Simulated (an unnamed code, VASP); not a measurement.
# ZrS2 in two plane-wave programs

Wanted: the spread between two codes on one cell, functional and k mesh. The cell is taken from a series of VASP runs on this material, whose earlier steps may have relaxed, scaled or displaced it; both programs get it as it stands. Other levels of theory on this material are compared in a session of their own.

Method: plane waves, with VASP 6.6.1 beside it; band structure at r2SCAN, spin-orbit coupling, in the unnamed code.

## 1. Starting point

Symmetry: P-3m1, No. 164, trigonal system. Conventional cell: a = 3.661 Å, b = 3.661 Å, c = 5.827 Å, α = 90.00°, β = 90.00°, γ = 120.00°. Nearest to Zr lie 6 S at 2.53 Å. Nearest to S lie 3 Zr at 2.53 Å. Farther neighbours and most contacts between anions are not listed.

Coordinates:

```cif
data_structure
_symmetry_space_group_name_H-M 'P-3m1'
_symmetry_Int_Tables_number 164
_cell_length_a 3.6615
_cell_length_b 3.6615
_cell_length_c 5.8270
_cell_angle_alpha 90.000
_cell_angle_beta 90.000
_cell_angle_gamma 120.000
_cell_volume 67.65
loop_
_atom_site_label
_atom_site_type_symbol
_atom_site_symmetry_multiplicity
_atom_site_Wyckoff_symbol
_atom_site_fract_x
_atom_site_fract_y
_atom_site_fract_z
_atom_site_occupancy
Zr1 Zr 1 a 0.00000 0.00000 0.00000 1
S1 S 2 d 0.33333 0.66667 0.23791 1
```

## 2. VASP: band structure, r2SCAN, spin-orbit coupling

The same path points are solved in both programs, so levels can be compared one by one.

Lines of VASP's logs that name or quote its potential files are left out.

The input, INCAR:

```
SYSTEM = ZrS2
PREC = Accurate
ENCUT = 350
EDIFF = 1E-06
NELM = 100
ISMEAR = 0
SIGMA = 0.03
LREAL = .FALSE.
ALGO = Normal
METAGGA = R2SCAN
LASPH = .TRUE.
LNONCOLLINEAR = .TRUE.
MAGMOM = 0 0 0 0 0 0 0 0 0
NBANDS = 36
GGA_COMPAT = .FALSE.
LSORBIT = .TRUE.
LMAXMIX = 4
LORBIT = 11
LWAVE = .FALSE.
LCHARG = .FALSE.
KPAR = 4
```

The input, POSCAR:

```
ZrS2
1.0
    3.6614999931      0.0000000000      0.0000000000
   -1.8307499965      3.1709520100      0.0000000000
    0.0000000000      0.0000000000      5.8270000000
Zr S
1 2
Direct
    0.0000000000      0.0000000000      0.0000000000
    0.3333333333      0.6666666667      0.2379099700
    0.6666666667      0.3333333333      0.7620900300
```

The input, KPOINTS:

```
Automatic mesh
0
Gamma
6 6 4
0 0 0
```

The input, KPOINTS_OPT:

```
Line mode
10
Line-mode
Reciprocal
  0.00000000   0.00000000   0.00000000 GAMMA
  0.50000000   0.00000000   0.00000000 M

  0.50000000   0.00000000   0.00000000 M
  0.33333333   0.33333333   0.00000000 K

  0.33333333   0.33333333   0.00000000 K
  0.00000000   0.00000000   0.00000000 GAMMA

  0.00000000   0.00000000   0.00000000 GAMMA
  0.00000000   0.00000000   0.50000000 A

  0.00000000   0.00000000   0.50000000 A
  0.50000000   0.00000000   0.50000000 L

  0.50000000   0.00000000   0.50000000 L
  0.33333333   0.33333333   0.50000000 H

  0.33333333   0.33333333   0.50000000 H
  0.00000000   0.00000000   0.50000000 A

  0.50000000   0.00000000   0.50000000 L
  0.50000000   0.00000000   0.00000000 M

  0.33333333   0.33333333   0.00000000 K
  0.33333333   0.33333333   0.50000000 H
```

Potentials, in the order of the species: Zr_sv and S (PBE family, release 64).

Started as:

```bash
$ mpirun -np 4 vasp_ncl
```

Numbers of over 12 decimals in the logs are rounded to 6 here.

What it wrote:

```text
[banner, memory and clock lines left out]
running    4 mpi-ranks, on    1 nodes
 distrk:  each k-point on    1 cores,    4 groups
 distr:  one band on    1 cores,    1 groups

 POSCAR found type information on POSCAR ZrS
 POSCAR found :  2 types and       3 ions
|                                                                             |
|               ----> ADVICE to this user running VASP <----                  |
|                                                                             |
|     You enforced a specific xc type in the INCAR file but a different       |
|     [... a line on the potential file left out ...]
|     I HOPE YOU KNOW WHAT YOU ARE DOING!                                     |
|                                                                             |

 LDA part: xc-table for (None), standard interpolation
 POSCAR, INCAR and KPOINTS ok, starting setup
 FFT: planning ... GRIDC
 FFT: planning ... GRID_SOFT
 FFT: planning ... GRID
 WAVECAR not read
 entering main loop
       N       E                     dE             d eps       ncg     rms          rms(c)
DAV:   1     0.121231985233E+03    0.12123E+03   -0.95547E+03  1752   0.939E+02
DAV:   2    -0.416886094978E+02   -0.16292E+03   -0.15575E+03  2208   0.274E+02
DAV:   3    -0.532540640901E+02   -0.11565E+02   -0.11437E+02  2720   0.610E+01
DAV:   4    -0.542592862787E+02   -0.10052E+01   -0.10000E+01  2632   0.139E+01
DAV:   5    -0.542900834828E+02   -0.30797E-01   -0.30789E-01  2448   0.203E+00    0.199E+01
DAV:   6    -0.441557098608E+02    0.10134E+02   -0.60639E+00  2424   0.189E+01    0.853E+00
DAV:   7    -0.441251675878E+02    0.30542E-01   -0.63455E-01  2120   0.604E+00    0.410E+00
DAV:   8    -0.441604568395E+02   -0.35289E-01   -0.10336E-01  2452   0.206E+00    0.877E-01
DAV:   9    -0.441621618196E+02   -0.17050E-02   -0.14067E-02  2084   0.824E-01    0.562E-01
DAV:  10    -0.441625517785E+02   -0.38996E-03   -0.16944E-03  2368   0.260E-01    0.294E-01
DAV:  11    -0.441626294466E+02   -0.77668E-04   -0.45620E-04  2212   0.161E-01    0.138E-01
DAV:  12    -0.441626442748E+02   -0.14828E-04   -0.30561E-05  2120   0.378E-02    0.367E-02
DAV:  13    -0.441626616360E+02   -0.17361E-04   -0.11305E-05  1888   0.308E-02    0.935E-03
DAV:  14    -0.441626606357E+02    0.10003E-05   -0.11245E-06  1788   0.828E-03    0.716E-03
DAV:  15    -0.441626605063E+02    0.12935E-06   -0.18056E-07  1072   0.318E-03
   1 F= -.44162661E+02 E0= -.44162661E+02  d E =-.480179E-15  mag=    -0.0000    -0.0000     0.0000
 Start KPOINTS_OPT (optional k-point list driver)
k-point batch [1-24\90]
       N       E                     dE             ncg
DAV:   1    -0.166795572896E+04   -0.13499E+05     1824
DAV:   2    -0.547515228125E+04   -0.38072E+04     2148
DAV:   3    -0.574138528061E+04   -0.26623E+03     2620
DAV:   4    -0.575967495088E+04   -0.18290E+02     2528
DAV:   5    -0.576027947309E+04   -0.60452E+00     2372
DAV:   6    -0.576028871492E+04   -0.92418E-02     2436
DAV:   7    -0.576028891645E+04   -0.20153E-03     2476
DAV:   8    -0.576028892082E+04   -0.43734E-05     2204
DAV:   9    -0.576028892093E+04   -0.10937E-06     1420
[...]
k-point batch [73-90\90]
       N       E                     dE             ncg
DAV:   1     0.715641566251E+03   -0.13520E+05     1392
DAV:   2    -0.200221392926E+04   -0.27179E+04     1664
DAV:   3    -0.218342057757E+04   -0.18121E+03     2016
DAV:   4    -0.219333880192E+04   -0.99182E+01     1896
DAV:   5    -0.219362229653E+04   -0.28349E+00     1820
DAV:   6    -0.219362681086E+04   -0.45143E-02     1808
DAV:   7    -0.219362691336E+04   -0.10250E-03     1864
DAV:   8    -0.219362691570E+04   -0.23424E-05     1488
DAV:   9    -0.219362691583E+04   -0.12388E-06     1096
```

From OUTCAR (step 2):

```text
ion  position               nearest neighbor table
   1  0.000  0.000  0.000-   2 2.53   3 2.53   2 2.53   3 2.53   3 2.53   2 2.53
   2  0.333  0.667  0.238-   1 2.53   1 2.53   1 2.53
   3  0.667  0.333  0.762-   1 2.53   1 2.53   1 2.53

  LATTYP: Found a hexagonal cell.
 ALAT       =     3.6614999931
 C/A-ratio  =     1.5914242827

 Subroutine GETGRP returns: Found 12 space group operations
 (whereof 12 operations were pure point group operations)

The static configuration has the point symmetry D_3d.

 Found     24 irreducible k-points:

   k-points           NKPTS =     24   k-points in BZ     NKDIM =     24   number of bands    NBANDS=     36

   dimension x,y,z NGX =    24 NGY =   24 NGZ =   36
   dimension x,y,z NGXF=    48 NGYF=   48 NGZF=   72

   ENCUT  =  350.0 eV  25.72 Ry    5.07 a.u.   5.59  5.59  8.89*2*pi/ulx,y,z

   NELECT =      24.0000    total number of electrons

 k-points in reciprocal lattice and weights: Automatic mesh
   0.00000000  0.00000000  0.00000000       0.007
   0.16666667  0.00000000  0.00000000       0.042
   0.33333333  0.00000000  0.00000000       0.042
   0.50000000  0.00000000  0.00000000       0.021
   0.16666667  0.16666667  0.00000000       0.042
   0.33333333  0.16666667  0.00000000       0.083
   0.33333333  0.33333333  0.00000000       0.014
   0.00000000  0.00000000  0.25000000       0.014
   0.16666667  0.00000000  0.25000000       0.042
[...]
0.33333333  0.16666667  0.50000000       0.083
   0.33333333  0.33333333  0.50000000       0.014

 average (electrostatic) potential at core
       1 -84.5731       2 -88.7242       3 -88.7242

 E-fermi :   4.6525

 k-point     1 :       0.0000    0.0000    0.0000
  band No.  band energies     occupation
    ...
     20       4.2508      1.00000
     21       4.3521      1.00000
     22       4.3521      1.00000
     23       4.4989      1.00000
     24       4.4989      1.00000
     25       6.3248      0.00000
     26       6.3248      0.00000
     27       6.3326      0.00000
     28       6.3326      0.00000
     29       7.4415      0.00000
    ...

 k-point     2 :       0.1667    0.0000    0.0000
  band No.  band energies     occupation
    ...
     20       2.8592      1.00000
     21       3.6947      1.00000
     22       3.6947      1.00000
     23       4.4700      1.00000
     24       4.4700      1.00000
     25       6.4550      0.00000
     26       6.4550      0.00000
     27       7.0952      0.00000
     28       7.0952      0.00000
     29       7.6908      0.00000
    ...

 k-point     3 :       0.3333    0.0000    0.0000
  band No.  band energies     occupation
    ...
     20       1.7063      1.00000
     21       3.1534      1.00000
     22       3.1534      1.00000
     23       3.5300      1.00000
     24       3.5300      1.00000
     25       6.1846      0.00000
     26       6.1846      0.00000
     27       7.8630      0.00000
     28       7.8630      0.00000
     29       8.2747      0.00000
    ...

  Total        1.9409196      1.9409196      2.3113133      0.0000000     -0.0000000     -0.0000000
  in kB       45.9646965     45.9646965     54.7363300      0.0000000     -0.0000000     -0.0000000
  external PRESSURE =      48.8885743 kB  Pullay stress =       0.0000000 kB

  energy-cutoff  :      350.00
  volume of cell :       67.65
      direct lattice vectors                 reciprocal lattice vectors
     3.661499993  0.000000000  0.000000000     0.273112113  0.157681352  0.000000000
    -1.830749997  3.170952010  0.000000000     0.000000000  0.315362704  0.000000000
     0.000000000  0.000000000  5.827000000     0.000000000  0.000000000  0.171614896

 POSITION                                       TOTAL-FORCE (eV/Angst)
 -----------------------------------------------------------------------------------
      0.00000      0.00000      0.00000         0.000000      0.000000      0.000000
     -0.00000      2.11397      1.38630         0.000000     -0.000000      0.737220
      1.83075      1.05698      4.44070        -0.000000      0.000000     -0.737220
 -----------------------------------------------------------------------------------
    total drift:                               -0.000000      0.000000      0.000000

  FREE ENERGIE OF THE ION-ELECTRON SYSTEM (eV)
  ---------------------------------------------------
  free  energy   TOTEN  =       -44.1626605063 eV

  energy  without entropy=      -44.1626605063  energy(sigma->0) =      -44.16266051

 Spin-Orbit-Coupling matrix elements
 Ion:    1  E_soc:     -0.1296378
 Ion:    2  E_soc:     -0.0019528
 Ion:    3  E_soc:     -0.0019528

 total charge
# of ion       s       p       d       tot
------------------------------------------
    1        2.170   6.034   1.420   9.625
    2        1.333   2.471   0.000   3.804
    3        1.333   2.471   0.000   3.804
--------------------------------------------------
tot          4.836  10.977   1.420  17.234

 magnetization (x)
# of ion       s       p       d       tot
------------------------------------------
    1        0.000   0.000  -0.000   0.000
    2       -0.000   0.000   0.000  -0.000
    3       -0.000   0.000   0.000   0.000
--------------------------------------------------
tot         -0.000   0.000  -0.000   0.000

 magnetization (y)
# of ion       s       p       d       tot
------------------------------------------
    1        0.000   0.000   0.000   0.000
    2        0.000   0.000   0.000   0.000
    3       -0.000   0.000   0.000  -0.000
--------------------------------------------------
tot          0.000   0.000   0.000   0.000

 magnetization (z)
# of ion       s       p       d       tot
------------------------------------------
    1       -0.000   0.000   0.000  -0.000
    2        0.000   0.000   0.000   0.000
    3        0.000   0.000   0.000   0.000
--------------------------------------------------
tot         -0.000   0.000   0.000  -0.000

[... 3 further parts left out ...]
```

The run ends at a pressure of 4.89 GPa, with forces up to 0.74 eV/Å.

[end of part 1 of 2]

[Lines on the potential files, build, host, timing and source positions are cut from VASP's logs without a mark.]

[Logs are printed without paths, hosts, clocks, repeated set-up lines and the standing remarks that a program may print on its own settings, such as how far it seeks lower states.]

[Hosts, paths, dates, database ids (printed as entryN), source tags and the programs' standing remarks are cut or masked in the printed files.]
